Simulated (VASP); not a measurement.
# CdAg (Pm-3m) in VASP: notebook, part 2 of 2

VASP 6.6.1.

## 3. Relaxation of cell and atoms, PBE (cell and atoms relaxed tightly for response)

Input file INCAR:

```
SYSTEM = CdAg
ALGO = Normal
EDIFF = 1E-6
EDIFFG = -0.001
ENCUT = 600
GGA = PE
IBRION = 2
ISIF = 3
ISMEAR = -1
LASPH = .TRUE.
LCHARG = .FALSE.
LREAL = .FALSE.
LWAVE = .FALSE.
NELM = 60
NSW = 80
PREC = Accurate
SIGMA = 0.15
```

Input file KPOINTS:

```
k-points
0
G
  12 12 12
  0 0 0
```

Input file POSCAR:

```
CdAg
1.0
    3.3879055915      0.0000000000      0.0000000000
    0.0000000000      3.3879055915      0.0000000000
    0.0000000000      0.0000000000      3.3879055915
Cd Ag
1 1
Direct
    0.5000000000      0.5000000000      0.5000000000
    0.0000000000      0.0000000000      0.0000000000
```

Potentials or basis: VASP PAW PBE potentials, release 64 (Cd, Ag).

Launch:

```console
$ cat potpaw_PBE.64/Cd/POTCAR potpaw_PBE.64/Ag/POTCAR > POTCAR
$ mpirun -np 1 vasp_std > vasp.out
```

OUTCAR:

```text
SYSTEM = CdAg
   EDIFF = 1E-6
   EDIFFG = -0.001
   ENCUT = 600
   GGA = PE
   IBRION = 2
   ISIF = 3
   ISMEAR = -1
   LASPH = .TRUE.
   LREAL = .FALSE.
   NELM = 60
   NSW = 80
   PREC = Accurate

 ion  position               nearest neighbor table
   1  0.500  0.500  0.500-   2 2.93   2 2.93   2 2.93   2 2.93   2 2.93   2 2.93   2 2.93   2 2.93

   2  0.000  0.000  0.000-   1 2.93   1 2.93   1 2.93   1 2.93   1 2.93   1 2.93   1 2.93   1 2.93

  LATTYP: Found a simple cubic cell.
 ALAT       =     3.3879055915

  Lattice vectors:

 A1 = (   3.3879055915,   0.0000000000,   0.0000000000)
 A2 = (   0.0000000000,   3.3879055915,   0.0000000000)
 A3 = (   0.0000000000,   0.0000000000,   3.3879055915)

Analysis of symmetry for initial positions (statically):
=====================================================================
 Subroutine PRICEL returns:
 Original cell was already a primitive cell.

 Routine SETGRP: Setting up the symmetry group for a
 simple cubic supercell.

 Subroutine GETGRP returns: Found 48 space group operations
 (whereof 48 operations were pure point group operations)
 out of a pool of 48 trial point group operations.

The static configuration has the point symmetry O_h .

Analysis of symmetry for dynamics (positions and initial velocities):
=====================================================================
 Subroutine PRICEL returns:
 Original cell was already a primitive cell.

 Routine SETGRP: Setting up the symmetry group for a
 simple cubic supercell.

 Subroutine GETGRP returns: Found 48 space group operations
 (whereof 48 operations were pure point group operations)
 out of a pool of 48 trial point group operations.

The dynamic configuration has the point symmetry O_h .

 Subroutine INISYM returns: Found 48 space group operations
 (whereof 48 operations are pure point group operations),
 and found     1 'primitive' translations

----------------------------------------------------------------------------------------

                                     Primitive cell

  volume of cell :      38.8861

  direct lattice vectors                    reciprocal lattice vectors
     3.387905592  0.000000000  0.000000000     0.295167611  0.000000000  0.000000000
     0.000000000  3.387905592  0.000000000     0.000000000  0.295167611  0.000000000
     0.000000000  0.000000000  3.387905592     0.000000000  0.000000000  0.295167611

  length of vectors
     3.387905592  3.387905592  3.387905592     0.295167611  0.295167611  0.295167611

  position of ions in fractional coordinates (direct lattice)
     0.500000000  0.500000000  0.500000000
     0.000000000  0.000000000  0.000000000

  ion indices of the primitive-cell ions
   primitive index   ion index
                 1           1
                 2           2

----------------------------------------------------------------------------------------

 KPOINTS: k-points

Automatic generation of k-mesh.
 Grid dimensions read from file:
 generate k-points for:   12   12   12

 Generating k-lattice:

  Cartesian coordinates                     Fractional coordinates (reciprocal lattice)
     0.024597301  0.000000000  0.000000000     0.083333333  0.000000000  0.000000000
[... 49 lines left out ...]
 SYSTEM =  CdAg
   PREC   = accura    normal or accurate (medium, high low for compatibility)
   ISTART =      0    job   : 0-new  1-cont  2-samecut
   ICHARG =      2    charge: 1-file 2-atom 10-const
   ISPIN  =      1    spin polarized calculation?
   LNONCOLLINEAR =      F non collinear calculations
   LSORBIT =      F    spin-orbit coupling
   LASPH  =      T    aspherical Exc in radial PAW
   ENCUT  =  600.0 eV  44.10 Ry    6.64 a.u.   6.77  6.77  6.77*2*pi/ulx,y,z
   NELM   =     60;   NELMIN=  2; NELMDL= -5     # of ELM steps
   EDIFF  = 0.1E-05   stopping-criterion for ELM
   LREAL  =      F    real-space projection
   EDIFFG = -.1E-02   stopping-criterion for IOM
   NSW    =     80    number of steps for IOM
   IBRION =      2    ionic relax: 0-MD 1-quasi-New 2-CG
   NFREE  =      1    steps in history (QN), initial steepest desc. (CG)
   ISIF   =      3    stress and relaxation
   ISYM   =      2    0-nonsym 1-usesym 2-fastsym
   POTIM  = 0.5000    time-step for ionic-motion
   TEBEG  =    0.0;   TEEND  =   0.0 temperature during run
   PSTRESS=    0.0 pullay stress
   NELECT =      23.0000    total number of electrons
   NUPDOWN=      -1.0000    fix difference up-down
   EMIN   =  10.00;   EMAX   =-10.00  energy-range for DOS
   EFERMI =   0.00;   METHOD = LEGACY
   ISMEAR =    -1;   SIGMA  =   0.15  broadening in eV -4-tet -1-fermi 0-gaus
   EFERMI_NEDOS =   21; number of points for ismear=-14 and -15
   IALGO  =     38    algorithm
   IMIX   =      4    mixing-type and parameters
     AMIX     =   0.40;   BMIX     =  1.00
     AMIX_MAG =   1.60;   BMIX_MAG =  1.00
  volume/ion in A,a.u.               =      19.44       131.21
  Fermi-wavevector in a.u.,A,eV,Ry     =   1.374209  2.596879 25.693930  1.888451
  Thomas-Fermi vector in A             =   2.499656
   LORBIT       =      0    0 simple, 1 ext, 2 COOP (PROOUT), +10 PAW based schemes
   GGA     = PE    functional components
   LHFCALC =     F    Hartree Fock is set to
   AEXX    =    0.0000 exact exchange contribution
   IVDW    =     0    specifies the selected vdW correction
   LEPSILON=     F    determine dielectric tensor
   LRPA    =     F    only Hartree local field effects (RPA)
 conjugate gradient relaxation of ions
 non-spin polarized calculation
  energy-cutoff  :      600.00
  volume of cell :       38.89
 maximum number of plane-waves:      1328
 NGX is ok and might be reduce to    28
   NGX = 13   NGY = 13   NGZ = 13

--------------------------------------- Ionic step        1  -------------------------------------------

 number of electron      22.9999992 magnetization

 Free energy of the ion-electron system (eV)
  ---------------------------------------------------
  ext. energy  EPLUGINS =         0.00000000
  ---------------------------------------------------
  free energy    TOTEN  =        -3.59823940 eV

  energy without entropy =       -3.55868163  energy(sigma->0) =       -3.57846052

------------------------ aborting loop because EDIFF is reached ----------------------------------------

  FORCE on cell =-STRESS in cart. coord.  units (eV):
  Direction    XX          YY          ZZ          XY          YZ          ZX
  --------------------------------------------------------------------------------------
  -------------------------------------------------------------------------------------
  Total        0.0485346      0.0485346      0.0485346     -0.0000000     -0.0000000     -0.0000000
  in kB        1.9997143      1.9997143      1.9997143     -0.0000000     -0.0000000     -0.0000000
  external PRESSURE =       1.9997143 kB  Pullay stress =       0.0000000 kB
[... 131 lines left out ...]
--------------------------------------- Ionic step        5  -------------------------------------------

 number of electron      22.9999993 magnetization

 Free energy of the ion-electron system (eV)
  ---------------------------------------------------
  ext. energy  EPLUGINS =         0.00000000
  ---------------------------------------------------
  free energy    TOTEN  =        -3.59830499 eV

  energy without entropy =       -3.55870266  energy(sigma->0) =       -3.57850383

 E-fermi :   5.2976     XC(G=0): -11.5289

 val. band max:        5.2653195913   @ k =   0.4167   0.4167   0.1667
 cond. band min:       5.3529453511   @ k =   0.3333   0.2500   0.0000
 fundamental gap:      0.0876257598
 Fermi energy:         5.2975921712

 k-point     1 :       0.0000    0.0000    0.0000
  band No.  band energies     occupation
      1      -3.9577      2.00000
      2      -3.9577      2.00000
      3      -3.3478      2.00000
      4      -3.3478      2.00000
      5      -3.3478      2.00000
      6      -3.0918      2.00000
      7       0.2416      2.00000
      8       0.2416      2.00000
      9       1.0499      2.00000
     10       1.0499      2.00000
     11       1.0499      2.00000
     12      10.2396      0.00000
     13      10.2396      0.00000
     14      10.2396      0.00000
[... 401 lines left out ...]
      2      -3.7273      2.00000
      3      -3.5669      2.00000
      4      -3.5097      2.00000
      5      -3.1877      2.00000
      6      -0.4263      2.00000
      7       0.3500      2.00000
      8       0.8093      2.00000
      9       0.8796      2.00000
     10       0.9498      2.00000
     11       1.9681      2.00000
     12       4.3547      1.99628
     13       7.5042      0.00000
     14       9.8646      0.00000
     15      15.3049      0.00000

 [... further k-points ...]
[... 5 lines left out ...]
  --------------------------------------------------------------------------------------
  -------------------------------------------------------------------------------------
  Total       -0.0013025     -0.0013025     -0.0013025     -0.0000000      0.0000000     -0.0000000
  in kB       -0.0535158     -0.0535158     -0.0535158     -0.0000000      0.0000000     -0.0000000
  external PRESSURE =      -0.0535158 kB  Pullay stress =       0.0000000 kB
[... 17 lines left out ...]
  FREE ENERGIE OF THE ION-ELECTRON SYSTEM (eV)
  ---------------------------------------------------
  free  energy   TOTEN  =        -3.5983049930 eV

  energy  without entropy=       -3.5587026595  energy(sigma->0) =       -3.57850383

 reached required accuracy - stopping structural energy minimisation
```

OSZICAR:

```text
N       E                     dE             d eps       ncg     rms          rms(c)
DAV:   1     0.160493541568E+03    0.16049E+03   -0.13118E+04  2536   0.165E+03
DAV:   2    -0.931769975649E+00   -0.16143E+03   -0.15645E+03  2555   0.367E+02
DAV:   3    -0.389031325514E+01   -0.29585E+01   -0.29514E+01  3087   0.598E+01
[... 28 lines left out ...]
DAV:   4    -0.359830538378E+01    0.60355E-06   -0.17439E-07  1267   0.410E-03
   4 F= -.35983054E+01 E0= -.35785035E+01  d E =-.659815E-04
       N       E                     dE             d eps       ncg     rms          rms(c)
DAV:   1    -0.359830778430E+01   -0.17970E-05   -0.46278E-05  2534   0.880E-02    0.111E-02
DAV:   2    -0.359830496013E+01    0.28242E-05   -0.82530E-06  2534   0.362E-02    0.333E-03
DAV:   3    -0.359830499296E+01   -0.32825E-07   -0.23422E-07  1281   0.668E-03
   5 F= -.35983050E+01 E0= -.35785038E+01  d E =-.655906E-04
```

Wall time 3.4 min (1 thread of AMD EPYC, shared host); peak memory 0.18 GiB.

What came out:

| Quantity | Value |
| --- | --- |
| Free energy | -3.5983 eV |
| Relaxed volume | 19.50 Å³/atom |
| Relaxed cell | a = 3.391 Å, b = 3.391 Å, c = 3.391 Å, α = 90.00°, β = 90.00°, γ = 90.00° |
| Space group after relaxing (to 0.05 Å) | Pm-3m (No. 221) |
| Energy gained by relaxing | 0.0 meV/atom |
| Ionic steps | 5 |
| Pressure after relaxing | 0.0 GPa |
| Band gap on the k mesh | none (metal or under the smearing width) |

Final structure:
```
Cd Ag
1.0
     3.39110    0.00000    0.00000
     0.00000    3.39110    0.00000
     0.00000    0.00000    3.39110
Cd Ag
1 1
Direct
  0.50000 0.50000 0.50000
  0.00000 0.00000 0.00000
```

## 4. Single point, PBE

Input file INCAR:

```
SYSTEM = CdAg
PREC     = Accurate       ! precision mode
ENCUT    = 520            ! plane-wave cutoff, eV
EDIFF    = 1E-6           ! SCF threshold, eV
ISMEAR   = 0              ! smearing method
SIGMA    = 0.1            ! smearing width, eV
LREAL    = .False.        ! projectors in reciprocal space
LASPH    = .True.         ! aspherical terms in the spheres
NELM     = 100            ! most SCF steps
ALGO     = Normal         ! electronic algorithm
ISIF     = 2              ! what is computed and relaxed
LWAVE    = .False.        ! write WAVECAR
LCHARG   = .True.         ! write CHGCAR
GGA      = PE             ! functional
LELF     = .True.         ! ELF
LVHAR    = .True.       
NBANDS   = 18             ! bands
```

Input file KPOINTS:

```
Automatic mesh
0
Gamma
  6 6 6
  0 0 0
```

Input file POSCAR:

```
CdAg
1.0
    3.3300000000      0.0000000000      0.0000000000
    0.0000000000      3.3300000000      0.0000000000
    0.0000000000      0.0000000000      3.3300000000
Cd Ag
1 1
Direct
    0.5000000000      0.5000000000      0.5000000000
    0.0000000000      0.0000000000      0.0000000000
```

Potentials or basis: VASP PAW PBE potentials, release 64 (Cd, Ag).

Launch:

```console
$ cat potpaw_PBE.64/Cd/POTCAR potpaw_PBE.64/Ag/POTCAR > POTCAR
$ mpirun -np 1 vasp_std > vasp.out
```

OUTCAR:

```text
SYSTEM = CdAg
   PREC = Accurate
   ENCUT = 520
   EDIFF = 1E-6
   ISMEAR = 0
   LREAL = .False.
   LASPH = .True.
   NELM = 100
   ISIF = 2
   GGA = PE

 ion  position               nearest neighbor table
   1  0.500  0.500  0.500-   2 2.88   2 2.88   2 2.88   2 2.88   2 2.88   2 2.88   2 2.88   2 2.88

   2  0.000  0.000  0.000-   1 2.88   1 2.88   1 2.88   1 2.88   1 2.88   1 2.88   1 2.88   1 2.88

  LATTYP: Found a simple cubic cell.
 ALAT       =     3.3300000000

  Lattice vectors:

 A1 = (   3.3300000000,   0.0000000000,   0.0000000000)
 A2 = (   0.0000000000,   3.3300000000,   0.0000000000)
 A3 = (   0.0000000000,   0.0000000000,   3.3300000000)

Analysis of symmetry for initial positions (statically):
=====================================================================
 Subroutine PRICEL returns:
 Original cell was already a primitive cell.

 Routine SETGRP: Setting up the symmetry group for a
 simple cubic supercell.

 Subroutine GETGRP returns: Found 48 space group operations
 (whereof 48 operations were pure point group operations)
 out of a pool of 48 trial point group operations.

The static configuration has the point symmetry O_h .
[... 155 lines left out ...]

  energy without entropy =       -3.47274941  energy(sigma->0) =       -3.47608301

 E-fermi :   5.8745     XC(G=0): -11.8352

 val. band max:        5.8200003098   @ k =   0.5000   0.3333   0.3333
 cond. band min:       5.9636182504   @ k =   0.3333   0.1667   0.1667
 fundamental gap:      0.1436179406
 Fermi energy:         5.8744877171

 k-point     1 :       0.0000    0.0000    0.0000
  band No.  band energies     occupation
      1      -3.5846      2.00000
      2      -3.5846      2.00000
      3      -2.9327      2.00000
      4      -2.8778      2.00000
      5      -2.8778      2.00000
      6      -2.8778      2.00000
[... 397 lines left out ...]
      5      -2.4790      2.00000
      6       0.0622      2.00000
[... 10 lines left out ...]
     17      10.1626      0.00000
     18      10.3165      0.00000

------------------------ aborting loop because EDIFF is reached ----------------------------------------

  FORCE on cell =-STRESS in cart. coord.  units (eV):
  Direction    XX          YY          ZZ          XY          YZ          ZX
  --------------------------------------------------------------------------------------
  -------------------------------------------------------------------------------------
  Total        1.2127601      1.2127601      1.2127601     -0.0000000     -0.0000000     -0.0000000
  in kB       52.6202339     52.6202339     52.6202339     -0.0000000     -0.0000000     -0.0000000
  external PRESSURE =      52.6202339 kB  Pullay stress =       0.0000000 kB

 VOLUME and BASIS-vectors are now :
 -----------------------------------------------------------------------------
  energy-cutoff  :      520.00
  volume of cell :       36.93
      direct lattice vectors                 reciprocal lattice vectors
     3.330000000  0.000000000  0.000000000     0.300300300  0.000000000  0.000000000
     0.000000000  3.330000000  0.000000000     0.000000000  0.300300300  0.000000000
     0.000000000  0.000000000  3.330000000     0.000000000  0.000000000  0.300300300

 POSITION                                       TOTAL-FORCE (eV/Angst)
 -----------------------------------------------------------------------------------
      1.66500      1.66500      1.66500         0.000000      0.000000      0.000000
      0.00000      0.00000      0.00000         0.000000      0.000000      0.000000
 -----------------------------------------------------------------------------------
    total drift:                                0.000000      0.000000      0.000000

  FREE ENERGIE OF THE ION-ELECTRON SYSTEM (eV)
  ---------------------------------------------------
  free  energy   TOTEN  =        -3.4794166056 eV

  energy  without entropy=       -3.4727494143  energy(sigma->0) =       -3.47608301
```

OSZICAR:

```text
N       E                     dE             d eps       ncg     rms          rms(c)
DAV:   1     0.155384300275E+03    0.15538E+03   -0.11911E+04   728   0.124E+03
DAV:   2    -0.530461950462E+00   -0.15591E+03   -0.14994E+03   744   0.316E+02
DAV:   3    -0.379611889540E+01   -0.32657E+01   -0.32551E+01   804   0.528E+01
DAV:   4    -0.380463076948E+01   -0.85119E-02   -0.85113E-02   786   0.255E+00
DAV:   5    -0.380469354363E+01   -0.62774E-04   -0.62774E-04   792   0.228E-01    0.650E+00
DAV:   6    -0.350112654675E+01    0.30357E+00   -0.10378E+00   738   0.105E+01    0.439E+00
DAV:   7    -0.348382809211E+01    0.17298E-01   -0.30109E-02   760   0.273E+00    0.266E+00
DAV:   8    -0.347944774967E+01    0.43803E-02   -0.82203E-03   746   0.916E-01    0.270E-01
DAV:   9    -0.347938864194E+01    0.59108E-04   -0.93489E-04   762   0.421E-01    0.934E-02
DAV:  10    -0.347941563946E+01   -0.26998E-04   -0.54075E-05   768   0.880E-02    0.320E-02
DAV:  11    -0.347941663873E+01   -0.99927E-06   -0.12002E-05   770   0.554E-02    0.384E-03
DAV:  12    -0.347941660556E+01    0.33174E-07   -0.35497E-07   400   0.663E-03
   1 F= -.34794166E+01 E0= -.34760830E+01  d E =-.666719E-02
```

Run time: 26 s. Hardware: 1 thread of AMD EPYC, shared host; peak memory 0.12 GiB.

What came out:

- Free energy: -3.4794 eV
- Pressure: 5.3 GPa
- Band gap on the k mesh: none (metal or under the smearing width)

## 5. Summary

| task | cell | k mesh | cutoff (eV) | smearing | gap on the mesh (eV) | pressure (GPa) |
| --- | --- | --- | --- | --- | --- | --- |
| single point | cell and atoms relaxed tightly for response | 12 × 12 × 12 | 520 | fermi-dirac 0.15 eV | none | 0.3 |
| relaxation of cell and atoms | relaxed from: cell and atoms relaxed tightly for response | 12 × 12 × 12 | 600 | fermi-dirac 0.15 eV | none | 0.0 |
| single point | as given | 6 × 6 × 6 | 520 | gaussian 0.1 eV | none | 5.3 |

Alike in all rows: level PBE; potentials or basis VASP PAW PBE potentials, release 64 (Cd, Ag); no spin polarisation.

Total energies depend on the potentials used, so only differences within one code and one set of settings carry meaning.
